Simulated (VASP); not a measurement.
# Cs2ScTlCl6 (Fm-3m) in VASP: single point with PBEsol+D4

Aim: the single point of Cs2ScTlCl6 with PBEsol+D4.

All numbers are computed with VASP 6.6.1; they aren't measurements. Logs are shortened: lines on timing, memory, paths and dates and some standing lists are left out, and cuts for length are marked.

## 1. The cell of the first run

The structure is cubic, space group Fm-3m (No. 225). Conventional cell: a = 11.206 Å, b = 11.206 Å, c = 11.206 Å, α = 90.00°, β = 90.00°, γ = 90.00°. Cs (site symmetry -43m) has 12 Cl at 3.97 Å and 4 Sc at 4.85 Å and 4 Tl at 4.85 Å within 5.2 Å. Within 3.3 Å of Sc (site symmetry m-3m) lie 6 Cl at 2.51 Å. Within 4.1 Å of Tl (site symmetry m-3m) lie 6 Cl at 3.10 Å. Cl (site symmetry 4mm) has 1 Sc at 2.51 Å and 1 Tl at 3.10 Å within 3.3 Å.

## 2. Single point, PBEsol+D4

Input file INCAR:

```
ALGO = Normal
EDIFF = 1E-7
ENCUT = 520
GGA = PS
ISIF = 2
ISMEAR = 0
IVDW = 13
LASPH = T
LCHARG = F
LREAL = F
LWAVE = F
NBANDS = 53
NELM = 80
PREC = Accurate
SIGMA = 0.01
```

Input file KPOINTS:

```
k-points
0
Gamma
  1 1 1
```

Input file POSCAR:

```
Cs2ScTlCl6
1.0
    0.0000000000      5.6029020000      5.6029020000
    5.6029020000      0.0000000000      5.6029020000
    5.6029020000      5.6029020000      0.0000000000
Cs Sc Tl Cl
2 1 1 6
Direct
    0.7500000000      0.7500000000      0.7500000000
    0.2500000000      0.2500000000      0.2500000000
    0.0000000000      0.0000000000      0.0000000000
    0.5000000000      0.5000000000      0.5000000000
    0.7763750000      0.2236250000      0.2236250000
    0.2236250000      0.2236250000      0.7763750000
    0.2236250000      0.7763750000      0.7763750000
    0.2236250000      0.7763750000      0.2236250000
    0.7763750000      0.2236250000      0.7763750000
    0.7763750000      0.7763750000      0.2236250000
```

Potentials or basis: VASP PAW PBE potentials, release 64 (Cs_sv, Sc_sv, Tl_d, Cl).

On the command line:

```bash
> cat potpaw_PBE.64/Cs_sv/POTCAR potpaw_PBE.64/Sc_sv/POTCAR potpaw_PBE.64/Tl_d/POTCAR potpaw_PBE.64/Cl/POTCAR > POTCAR
> mpirun -np 1 vasp_gam > vasp.out
```

OUTCAR:

```text
EDIFF = 1E-7
   ENCUT = 520
   GGA = PS
   ISIF = 2
   ISMEAR = 0
   IVDW = 13
   LASPH = T
   LREAL = F
   NELM = 80
   PREC = Accurate

 ion  position               nearest neighbor table
   1  0.750  0.750  0.750-
   2  0.250  0.250  0.250-
   3  0.000  0.000  0.000-   5 2.51   6 2.51   7 2.51   8 2.51   9 2.51  10 2.51
   4  0.500  0.500  0.500-   5 3.10   6 3.10   7 3.10   8 3.10   9 3.10  10 3.10
   5  0.776  0.224  0.224-   3 2.51   4 3.10
   6  0.224  0.224  0.776-   3 2.51   4 3.10
   7  0.224  0.776  0.776-   3 2.51   4 3.10
   8  0.224  0.776  0.224-   3 2.51   4 3.10
   9  0.776  0.224  0.776-   3 2.51   4 3.10
  10  0.776  0.776  0.224-   3 2.51   4 3.10

  LATTYP: Found a face centered cubic cell.
 ALAT       =    11.2058040000

  Lattice vectors:

 A1 = (   0.0000000000,   5.6029020000,   5.6029020000)
 A2 = (   5.6029020000,   0.0000000000,   5.6029020000)
 A3 = (   5.6029020000,   5.6029020000,   0.0000000000)

Analysis of symmetry for initial positions (statically):
=====================================================================
 Subroutine PRICEL returns:
 Original cell was already a primitive cell.

 Routine SETGRP: Setting up the symmetry group for a
 face centered cubic supercell.

 Subroutine GETGRP returns: Found 48 space group operations
 (whereof 48 operations were pure point group operations)
 out of a pool of 48 trial point group operations.

The static configuration has the point symmetry O_h .

Analysis of symmetry for dynamics (positions and initial velocities):
=====================================================================
 Subroutine PRICEL returns:
 Original cell was already a primitive cell.

 Routine SETGRP: Setting up the symmetry group for a
 face centered cubic supercell.

 Subroutine GETGRP returns: Found 48 space group operations
 (whereof 48 operations were pure point group operations)
 out of a pool of 48 trial point group operations.

The dynamic configuration has the point symmetry O_h .

 Subroutine INISYM returns: Found 48 space group operations
 (whereof 48 operations are pure point group operations),
 and found     1 'primitive' translations

----------------------------------------------------------------------------------------

                                     Primitive cell

  volume of cell :     351.7783

  direct lattice vectors                    reciprocal lattice vectors
     0.000000000  5.602902000  5.602902000    -0.089239469  0.089239469  0.089239469
     5.602902000  0.000000000  5.602902000     0.089239469 -0.089239469  0.089239469
     5.602902000  5.602902000  0.000000000     0.089239469  0.089239469 -0.089239469

  length of vectors
     7.923699997  7.923699997  7.923699997     0.154567295  0.154567295  0.154567295

  position of ions in fractional coordinates (direct lattice)
     0.750000000  0.750000000  0.750000000
     0.250000000  0.250000000  0.250000000
     0.000000000  0.000000000  0.000000000
     0.500000000  0.500000000  0.500000000
     0.776375000  0.223625000  0.223625000
     0.223625000  0.223625000  0.776375000
     0.223625000  0.776375000  0.776375000
     0.223625000  0.776375000  0.223625000
     0.776375000  0.223625000  0.776375000
     0.776375000  0.776375000  0.223625000

  ion indices of the primitive-cell ions
   primitive index   ion index
                 1           1
                 2           2
                 3           3
                 4           4
                 5           5
                 6           6
                 7           7
                 8           8
                 9           9
                10          10

----------------------------------------------------------------------------------------

 KPOINTS: k-points

Automatic generation of k-mesh.
 Grid dimensions read from file:
 generate k-points for:    1    1    1

 Generating k-lattice:

  Cartesian coordinates                     Fractional coordinates (reciprocal lattice)
    -0.089239469  0.089239469  0.089239469     1.000000000  0.000000000  0.000000000
     0.089239469 -0.089239469  0.089239469     0.000000000  1.000000000  0.000000000
     0.089239469  0.089239469 -0.089239469     0.000000000  0.000000000  1.000000000

  Length of vectors
     0.154567295  0.154567295  0.154567295

  Shift w.r.t. Gamma in fractional coordinates (k-lattice)
     0.000000000  0.000000000  0.000000000

 Subroutine IBZKPT returns following result:
 ===========================================

 Found      1 irreducible k-points:

 Following reciprocal coordinates:
            Coordinates               Weight
  0.000000  0.000000  0.000000      1.000000
   k-points           NKPTS =      1   k-points in BZ     NKDIM =      1   number of bands    NBANDS=     53
   number of dos      NEDOS =    301   number of ions     NIONS =     10
   total plane-waves  NPLWV = 216000
   dimension x,y,z NGX =    60 NGY =   60 NGZ =   60
   dimension x,y,z NGXF=   120 NGYF=  120 NGZF=  120
   ions per type =               2   1   1   6
   NGX,Y,Z   is equivalent  to a cutoff of  12.59, 12.59, 12.59 a.u.
   NGXF,Y,Z  is equivalent  to a cutoff of  25.18, 25.18, 25.18 a.u.
 SYSTEM =  unknown system
   PREC   = accura    normal or accurate (medium, high low for compatibility)
   ISTART =      0    job   : 0-new  1-cont  2-samecut
   ICHARG =      2    charge: 1-file 2-atom 10-const
   ISPIN  =      1    spin polarized calculation?
   LNONCOLLINEAR =      F non collinear calculations
   LSORBIT =      F    spin-orbit coupling
   LASPH  =      T    aspherical Exc in radial PAW
   ENCUT  =  520.0 eV  38.22 Ry    6.18 a.u.  14.73 14.73 14.73*2*pi/ulx,y,z
   NELM   =     80;   NELMIN=  2; NELMDL= -5     # of ELM steps
   EDIFF  = 0.1E-06   stopping-criterion for ELM
   LREAL  =      F    real-space projection
   EDIFFG = 0.1E-05   stopping-criterion for IOM
   NSW    =      0    number of steps for IOM
   IBRION =     -1    ionic relax: 0-MD 1-quasi-New 2-CG
   NFREE  =      0    steps in history (QN), initial steepest desc. (CG)
   ISIF   =      2    stress and relaxation
   ISYM   =      2    0-nonsym 1-usesym 2-fastsym
   POTIM  = 0.5000    time-step for ionic-motion
   TEBEG  =    0.0;   TEEND  =   0.0 temperature during run
   PSTRESS=    0.0 pullay stress
   NELECT =      84.0000    total number of electrons
   NUPDOWN=      -1.0000    fix difference up-down
   EMIN   =  10.00;   EMAX   =-10.00  energy-range for DOS
   EFERMI =   0.00;   METHOD = LEGACY
   ISMEAR =     0;   SIGMA  =   0.01  broadening in eV -4-tet -1-fermi 0-gaus
   EFERMI_NEDOS =   21; number of points for ismear=-14 and -15
   IALGO  =     38    algorithm
   IMIX   =      4    mixing-type and parameters
     AMIX     =   0.40;   BMIX     =  1.00
     AMIX_MAG =   1.60;   BMIX_MAG =  1.00
  volume/ion in A,a.u.               =      35.18       237.39
  Fermi-wavevector in a.u.,A,eV,Ry     =   1.015652  1.919304 14.035074  1.031549
  Thomas-Fermi vector in A             =   2.148950
   LORBIT       =      0    0 simple, 1 ext, 2 COOP (PROOUT), +10 PAW based schemes
   GGA     = PS    functional components
   LHFCALC =     F    Hartree Fock is set to
   AEXX    =    0.0000 exact exchange contribution
   IVDW    =    13    specifies the selected vdW correction
   LEPSILON=     F    determine dielectric tensor
   LRPA    =     F    only Hartree local field effects (RPA)
 non-spin polarized calculation
 Gauss-broadening in eV      SIGMA  =   0.01
  energy-cutoff  :      520.00
  volume of cell :      351.78
 maximum number of plane-waves:      4705
 NGX is ok and might be reduce to    60
   NGX = 29   NGY = 29   NGZ = 29

 number of electron      83.9999999 magnetization

 Free energy of the ion-electron system (eV)
  ---------------------------------------------------
  ext. energy  EPLUGINS =         0.00000000
  ---------------------------------------------------
  free energy    TOTEN  =       -40.33265574 eV

  energy without entropy =      -40.33265574  energy(sigma->0) =      -40.33265574

 E-fermi :  -0.4683     XC(G=0):  -7.7539

 val. band max:       -0.6611160947   @ k =   0.0000   0.0000   0.0000
 cond. band min:       3.3843402657   @ k =   0.0000   0.0000   0.0000
 fundamental gap:      4.0454563603
 Fermi energy:        -0.4682951311

 k-point     1 :       0.0000    0.0000    0.0000
  band No.  band energies     occupation
      1     -48.5523      2.00000
      2     -27.2517      2.00000
      3     -27.2517      2.00000
      4     -27.2517      2.00000
      5     -20.2542      2.00000
      6     -20.2488      2.00000
[... 45 lines left out ...]
     52       5.5000      0.00000
     53       5.5000      0.00000

------------------------ aborting loop because EDIFF is reached ----------------------------------------

  DFT-D4 for vdW energy calculation

  Edisp (eV):   -0.93251

  FORCE on cell =-STRESS in cart. coord.  units (eV):
  Direction    XX          YY          ZZ          XY          YZ          ZX
  --------------------------------------------------------------------------------------
  -------------------------------------------------------------------------------------
  Total       0.34208     0.34208     0.34208     0.00000    -0.00000     0.00000
  in kB       1.55799     1.55799     1.55799     0.00000    -0.00000     0.00000
  external pressure =        1.56 kB  Pullay stress =        0.00 kB

 VOLUME and BASIS-vectors are now :
 -----------------------------------------------------------------------------
  energy-cutoff  :      520.00
  volume of cell :      351.78
      direct lattice vectors                 reciprocal lattice vectors
     0.000000000  5.602902000  5.602902000    -0.089239469  0.089239469  0.089239469
     5.602902000  0.000000000  5.602902000     0.089239469 -0.089239469  0.089239469
     5.602902000  5.602902000  0.000000000     0.089239469  0.089239469 -0.089239469

 POSITION                                       TOTAL-FORCE (eV/Angst)
 -----------------------------------------------------------------------------------
      8.40435      8.40435      8.40435         0.000000      0.000000     -0.000000
      2.80145      2.80145      2.80145         0.000000      0.000000     -0.000000
      0.00000      0.00000      0.00000         0.000000      0.000000     -0.000000
      5.60290      5.60290      5.60290         0.000000      0.000000      0.000000
      2.50590      5.60290      5.60290        -0.173488      0.000000      0.000000
      5.60290      5.60290      2.50590         0.000000      0.000000     -0.173488
      8.69991      5.60290      5.60290         0.173488      0.000000      0.000000
      5.60290      2.50590      5.60290         0.000000     -0.173488      0.000000
      5.60290      8.69991      5.60290         0.000000      0.173488      0.000000
      5.60290      5.60290      8.69991         0.000000      0.000000      0.173488
 -----------------------------------------------------------------------------------
    total drift:                                0.000000      0.000000      0.000000

  FREE ENERGIE OF THE ION-ELECTRON SYSTEM (eV)
  ---------------------------------------------------
  free  energy   TOTEN  =       -41.2651645444 eV

  energy  without entropy=      -41.2651645444  energy(sigma->0) =      -41.26516454
```

Wall time 37 s (1 thread of Intel Xeon 6975P-C (Granite Rapids), shared host); peak memory 0.5 GiB.

What came out:

```yaml
Free_energy: -41.2652 eV
Pressure: 0.2 GPa
Largest_force: 0.173 eV/Å
Dispersion_energy_per_atom: -0.093 eV
```

Forces in eV/Å, atoms in the order of the input:
```
Cs   0.000  0.000  0.000
Cs   0.000  0.000  0.000
Sc   0.000  0.000  0.000
Tl   0.000  0.000  0.000
Cl  -0.173  0.000  0.000
Cl   0.000  0.000 -0.173
Cl   0.173  0.000  0.000
Cl   0.000 -0.173  0.000
Cl   0.000  0.173  0.000
Cl   0.000  0.000  0.173
```

Levels at points of the mesh, in eV from the Fermi level:
```tsv
k point	band 39	band 40	band 41	band 42	band 43	band 44	band 45	band 46
(0.00, 0.00, 0.00)	-0.53	-0.19	-0.19	-0.19	3.85	3.85	3.85	5.03
```

Caveat: the k points lie up to 0.97 Å⁻¹ apart; the PAW data sets were made with another functional, which shifts forces and pressure a little; spin-orbit coupling is left out, which moves the levels of the heavy elements.
